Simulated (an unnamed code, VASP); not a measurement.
# Cs2InAgCl6: VASP beside the unnamed code, part 3 of 3

Aim: how closely do two programs agree when they are given the same cell, functional and k mesh?

VASP 6.6.1 and the unnamed code.

So far. Step 3 (VASP: band structure, r2SCAN): The run ends at a pressure of 0.18 GPa, with forces up to 0.12 eV/Å. Step 5 (VASP: band structure, r2SCAN, DFT+U): The run ends at a pressure of 0.11 GPa, with forces up to 0.14 eV/Å.

### 9. VASP: band structure, r2SCAN, spin-orbit coupling

Level of this step: r2SCAN, spin-orbit coupling; plane waves and PAW (Cs_sv, In_d, Ag, Cl) (VASP).

The same cell, functional, mesh and smearing now go to VASP, with its own data sets and cutoff.

File INCAR:

```
SYSTEM = Cs2InAgCl6
PREC = Accurate
ENCUT = 350
EDIFF = 1E-06
NELM = 100
ISMEAR = 0
SIGMA = 0.03
LREAL = .FALSE.
ALGO = Normal
METAGGA = R2SCAN
LASPH = .TRUE.
LNONCOLLINEAR = .TRUE.
MAGMOM = 0 0 0 0 0 0 0 0 0 0 0 0 0 0 0 0 0 0 0 0 0 0 0 0 0 0 0 0 0 0
NBANDS = 104
GGA_COMPAT = .FALSE.
LSORBIT = .TRUE.
LMAXMIX = 4
LORBIT = 11
LWAVE = .FALSE.
LCHARG = .FALSE.
KPAR = 8
NCORE = 2
```

File POSCAR:

```
Cs2InAgCl6
1.0
    0.0000000000      5.2345000000      5.2345000000
    5.2345000000      0.0000000000      5.2345000000
    5.2345000000      5.2345000000      0.0000000000
Cs In Ag Cl
2 1 1 6
Direct
    0.7500000000      0.7500000000      0.7500000000
    0.2500000000      0.2500000000      0.2500000000
    0.0000000000      0.0000000000      0.0000000000
    0.5000000000      0.5000000000      0.5000000000
    0.7569838055      0.7569838055      0.2430161945
    0.2430161945      0.2430161945      0.7569838055
    0.7569838055      0.2430161945      0.7569838055
    0.2430161945      0.7569838055      0.7569838055
    0.2430161945      0.7569838055      0.2430161945
    0.7569838055      0.2430161945      0.2430161945
```

File KPOINTS:

```
Automatic mesh
0
Gamma
4 4 4
0 0 0
```

File KPOINTS_OPT:

```
Line mode
8
Line-mode
Reciprocal
  0.00000000   0.00000000   0.00000000 GAMMA
  0.50000000   0.00000000   0.50000000 X

  0.50000000   0.00000000   0.50000000 X
  0.50000000   0.25000000   0.75000000 W

  0.50000000   0.25000000   0.75000000 W
  0.37500000   0.37500000   0.75000000 K

  0.37500000   0.37500000   0.75000000 K
  0.00000000   0.00000000   0.00000000 GAMMA

  0.00000000   0.00000000   0.00000000 GAMMA
  0.50000000   0.50000000   0.50000000 L

  0.50000000   0.50000000   0.50000000 L
  0.62500000   0.25000000   0.62500000 U

  0.62500000   0.25000000   0.62500000 U
  0.50000000   0.25000000   0.75000000 W

  0.50000000   0.25000000   0.75000000 W
  0.50000000   0.50000000   0.50000000 L

  0.50000000   0.50000000   0.50000000 L
  0.37500000   0.37500000   0.75000000 K

  0.62500000   0.25000000   0.62500000 U
  0.50000000   0.00000000   0.50000000 X
```

PAW data sets: Cs_sv, In_d, Ag and Cl (PBE family, release 64).

On the command line:

```bash
mpirun -np 16 vasp_ncl
```

Numbers of over 12 decimals in the logs are rounded to 6 here.

What it wrote:

```text
[... set-up lines as in an earlier step ...]
 entering main loop
       N       E                     dE             d eps       ncg     rms          rms(c)
DAV:   1     0.514274378169E+03    0.51427E+03   -0.29949E+04  1664   0.113E+03
DAV:   2    -0.785808699904E+02   -0.59286E+03   -0.56727E+03  1952   0.293E+02
DAV:   3    -0.164062823363E+03   -0.85482E+02   -0.84587E+02  2088   0.138E+02
DAV:   4    -0.168179903619E+03   -0.41171E+01   -0.40916E+01  2072   0.340E+01
[...]
DAV:  13    -0.147221934416E+03   -0.50037E-04   -0.88157E-05  2152   0.485E-02    0.406E-02
DAV:  14    -0.147221940882E+03   -0.64662E-05   -0.23888E-05  1976   0.360E-02    0.103E-02
DAV:  15    -0.147221940324E+03    0.55832E-06   -0.19751E-06  1736   0.708E-03
   1 F= -.14722194E+03 E0= -.14722194E+03  d E =-.317597E-22  mag=    -0.0000    -0.0000    -0.0000
 Start KPOINTS_OPT (optional k-point list driver)
k-point batch [1-8\80]
       N       E                     dE             ncg
DAV:   1     0.160220757982E+04   -0.30375E+04     1664
DAV:   2    -0.321824899140E+04   -0.48205E+04     1944
DAV:   3    -0.387392780632E+04   -0.65568E+03     1960
DAV:   4    -0.390678992686E+04   -0.32862E+02     2048
DAV:   5    -0.390849535274E+04   -0.17054E+01     2496
DAV:   6    -0.390853271842E+04   -0.37366E-01     2576
DAV:   7    -0.390853354699E+04   -0.82857E-03     2584
DAV:   8    -0.390853357039E+04   -0.23400E-04     2456
DAV:   9    -0.390853357130E+04   -0.90976E-06     1784
[...]
k-point batch [73-80\80]
       N       E                     dE             ncg
DAV:   1     0.165139250760E+04   -0.88518E+04     1680
DAV:   2    -0.324975236531E+04   -0.49011E+04     1952
DAV:   3    -0.389963766545E+04   -0.64989E+03     1968
DAV:   4    -0.393139271704E+04   -0.31755E+02     2152
DAV:   5    -0.393285336891E+04   -0.14607E+01     2496
DAV:   6    -0.393288891550E+04   -0.35547E-01     2600
DAV:   7    -0.393288955825E+04   -0.64275E-03     2536
DAV:   8    -0.393288958067E+04   -0.22420E-04     2392
DAV:   9    -0.393288958142E+04   -0.75309E-06     1752
```

From OUTCAR (step 9):

```text
  Total        0.3129509      0.3129509      0.3129509     -0.0000000     -0.0000000     -0.0000000
  in kB        1.7479590      1.7479590      1.7479590     -0.0000000     -0.0000000     -0.0000000
  external PRESSURE =       1.7479590 kB  Pullay stress =       0.0000000 kB

 POSITION                                       TOTAL-FORCE (eV/Angst)
 -----------------------------------------------------------------------------------
      7.85175      7.85175      7.85175         0.000000      0.000000      0.000000
      2.61725      2.61725      2.61725        -0.000000      0.000000     -0.000000
      0.00000      0.00000      0.00000         0.000000      0.000000      0.000000
      5.23450      5.23450      5.23450        -0.000000     -0.000000     -0.000000
      5.23450      5.23450      7.92486         0.000000      0.000000      0.114572
      5.23450      5.23450      2.54414         0.000000      0.000000     -0.114572
      5.23450      7.92486      5.23450         0.000000      0.114572      0.000000
      7.92486      5.23450      5.23450         0.114572      0.000000      0.000000
      5.23450      2.54414      5.23450         0.000000     -0.114572      0.000000
      2.54414      5.23450      5.23450        -0.114572      0.000000      0.000000
 -----------------------------------------------------------------------------------
    total drift:                               -0.000000     -0.000000     -0.000000

  FREE ENERGIE OF THE ION-ELECTRON SYSTEM (eV)
  ---------------------------------------------------
  free  energy   TOTEN  =      -147.2219403236 eV

  energy  without entropy=     -147.2219403236  energy(sigma->0) =     -147.22194032

 magnetization (x)
# of ion       s       p       d       tot
------------------------------------------
    1       -0.000  -0.000   0.000  -0.000
    2       -0.000  -0.000   0.000  -0.000
    3       -0.000   0.000   0.000  -0.000
    4       -0.000   0.000   0.000  -0.000
    5        0.000   0.000   0.000   0.000
    6        0.000   0.000   0.000   0.000
    7       -0.000   0.000   0.000  -0.000
    8       -0.000   0.000   0.000  -0.000
    9       -0.000   0.000   0.000  -0.000
   10       -0.000   0.000   0.000  -0.000
--------------------------------------------------
tot         -0.000   0.000   0.000   0.000

 magnetization (y)
# of ion       s       p       d       tot
------------------------------------------
    1        0.000   0.000   0.000   0.000
    2       -0.000   0.000   0.000  -0.000
    3        0.000  -0.000   0.000   0.000
    4        0.000   0.000   0.000   0.000
    5       -0.000   0.000   0.000  -0.000
    6       -0.000   0.000   0.000  -0.000
    7       -0.000   0.000   0.000  -0.000
    8        0.000   0.000   0.000   0.000
    9        0.000   0.000   0.000   0.000
   10        0.000   0.000   0.000   0.000
--------------------------------------------------
tot         -0.000   0.000   0.000   0.000

 magnetization (z)
# of ion       s       p       d       tot
------------------------------------------
    1       -0.000   0.000   0.000  -0.000
    2       -0.000   0.000   0.000  -0.000
    3       -0.000  -0.000   0.000  -0.000
    4       -0.000   0.000   0.000  -0.000
    5        0.000   0.000   0.000   0.000
    6        0.000   0.000   0.000   0.000
    7        0.000   0.000   0.000   0.000
    8       -0.000   0.000   0.000  -0.000
    9        0.000   0.000   0.000   0.000
   10       -0.000   0.000   0.000  -0.000
--------------------------------------------------
tot          0.000   0.000   0.000   0.000

[... 1 part as in an earlier step ...]

[... 2 further parts left out ...]
[key lines of the parts left out:]
E-fermi :   1.3724
```

The run ends at a pressure of 0.17 GPa, with forces up to 0.11 eV/Å.

### 10. Comparison

What differs besides the data sets and the points named for the pairs above, as far as they apply: spin-orbit coupling enters by fully relativistic files in the unnamed code and inside the spheres in VASP; the data sets hold 92 valence electrons in the unnamed code (fully relativistic PAW (standard-fr) files) and 84 in VASP. Total energies have different zeros and are not compared.

Both answers:

| quantity | unnamed code | VASP | difference |
| --- | --- | --- | --- |
| pressure (GPa) | 0.27 | 0.17 | +0.09 |
| gap over the path points (eV) | 1.473 | 1.437 | +0.036 |

Forces (eV/Å; atoms numbered as in POSCAR):

| atom | unnamed code x, y, z | VASP x, y, z |
| --- | --- | --- |
| Cs1 | 0.000, 0.000, 0.000 | 0.000, 0.000, 0.000 |
| Cs2 | 0.000, 0.000, 0.000 | 0.000, 0.000, 0.000 |
| In3 | 0.000, 0.000, 0.000 | 0.000, 0.000, 0.000 |
| Ag4 | 0.000, 0.000, 0.000 | 0.000, 0.000, 0.000 |
| Cl5 | 0.000, 0.000, 0.129 | 0.000, 0.000, 0.115 |
| Cl6 | 0.000, 0.000, -0.129 | 0.000, 0.000, -0.115 |
| Cl7 | 0.000, 0.129, 0.000 | 0.000, 0.115, 0.000 |
| Cl8 | 0.129, 0.000, 0.000 | 0.115, 0.000, 0.000 |
| Cl9 | 0.000, -0.129, 0.000 | 0.000, -0.115, 0.000 |
| Cl10 | -0.129, 0.000, 0.000 | -0.115, 0.000, 0.000 |

Levels at points of the path, from each program's valence-band top (eV; 8 filled, then empty):

| k (reciprocal lattice) | unnamed code | VASP |
| --- | --- | --- |
| 0.000 0.000 0.000 | -1.12 -1.12 -1.12 -1.12 0.00 0.00 0.00 0.00 1.47 1.47 5.57 5.57 5.77 5.77 | -1.15 -1.15 -1.15 -1.15 0.00 0.00 0.00 0.00 1.44 1.44 5.56 5.56 5.73 5.73 |
| 0.143 0.000 0.143 | -1.18 -1.18 -1.13 -1.13 -0.30 -0.30 0.00 0.00 1.84 1.84 5.75 5.75 5.93 5.93 | -1.20 -1.20 -1.17 -1.17 -0.30 -0.30 0.00 0.00 1.80 1.80 5.73 5.73 5.91 5.91 |
| 0.357 0.000 0.357 | -1.15 -1.15 -1.07 -1.07 -1.04 -1.04 0.00 0.00 3.27 3.27 6.15 6.15 6.59 6.59 | -1.19 -1.19 -1.07 -1.07 -1.04 -1.04 0.00 0.00 3.24 3.24 6.12 6.12 6.59 6.59 |
| 0.500 0.000 0.500 | -1.16 -1.16 -1.09 -1.09 -1.00 -1.00 0.00 0.00 3.84 3.84 6.34 6.34 6.83 6.83 | -1.19 -1.19 -1.10 -1.10 -1.00 -1.00 0.00 0.00 3.81 3.81 6.30 6.30 6.83 6.83 |
| 0.500 0.071 0.571 | -1.18 -1.18 -1.09 -1.09 -1.01 -1.01 -0.05 -0.05 3.85 3.85 6.04 6.04 6.96 6.96 | -1.21 -1.21 -1.09 -1.09 -1.01 -1.01 -0.05 -0.05 3.82 3.82 6.00 6.00 6.97 6.97 |
| 0.500 0.179 0.679 | -1.23 -1.23 -1.03 -1.03 -0.96 -0.96 -0.28 -0.28 3.88 3.88 5.53 5.53 7.15 7.15 | -1.25 -1.25 -1.04 -1.04 -0.96 -0.96 -0.28 -0.28 3.86 3.86 5.50 5.50 7.15 7.15 |
| 0.500 0.250 0.750 | -1.24 -1.24 -1.04 -1.04 -0.84 -0.84 -0.40 -0.40 3.89 3.89 5.42 5.42 7.25 7.25 | -1.26 -1.26 -1.04 -1.04 -0.84 -0.84 -0.40 -0.40 3.87 3.87 5.39 5.39 7.24 7.24 |
| 0.446 0.304 0.750 | -1.24 -1.24 -1.04 -1.04 -0.90 -0.90 -0.34 -0.34 3.86 3.86 5.41 5.41 7.26 7.26 | -1.25 -1.25 -1.04 -1.04 -0.90 -0.90 -0.34 -0.34 3.84 3.84 5.37 5.37 7.24 7.24 |
| 0.411 0.339 0.750 | -1.24 -1.24 -1.04 -1.04 -0.96 -0.96 -0.28 -0.28 3.83 3.83 5.38 5.38 7.23 7.23 | -1.26 -1.26 -1.04 -1.04 -0.96 -0.96 -0.28 -0.28 3.81 3.81 5.34 5.34 7.20 7.20 |
| 0.375 0.375 0.750 | -1.24 -1.24 -1.04 -1.04 -0.97 -0.97 -0.26 -0.26 3.82 3.82 5.37 5.37 7.21 7.21 | -1.26 -1.26 -1.04 -1.04 -0.97 -0.97 -0.26 -0.26 3.80 3.80 5.33 5.33 7.17 7.17 |

The forces differ by 6.6 meV/Å r.m.s., which is 13.0 % of the r.m.s. force of 0.05 eV/Å (both taken over all components). Among the levels compared (up to four filled and three empty ones at each point), filled levels agree within 35 meV and empty ones within 41 meV.

### 11. Results

* difference in gap over the path points (band structure, r2SCAN): 0.035 eV
* r.m.s. force difference (band structure, r2SCAN): 6.3 meV/Å
* difference in gap over the path points (band structure, r2SCAN, DFT+U): 0.052 eV
* difference in gap over the path points (band structure, r2SCAN, spin-orbit coupling): 0.036 eV
* r.m.s. force difference (band structure, r2SCAN, spin-orbit coupling): 6.6 meV/Å

**Reading.** The difference in gap over the path points is 0.052 eV (band structure, r2SCAN, DFT+U), within the 0.08 eV picked in this series as the mark of a large difference. 1 further run on this material is not shown. How closely two codes agree says nothing of how well the functional describes the real material.

[Lines on the potential files, build, host, timing and source positions are cut from VASP's logs without a mark.]

[Logs are printed without paths, hosts, clocks, repeated set-up lines and the standing remarks that a program may print on its own settings, such as how far it seeks lower states.]

[Hosts, paths, dates, database ids (printed as entryN), source tags and the programs' standing remarks are cut or masked in the printed files.]
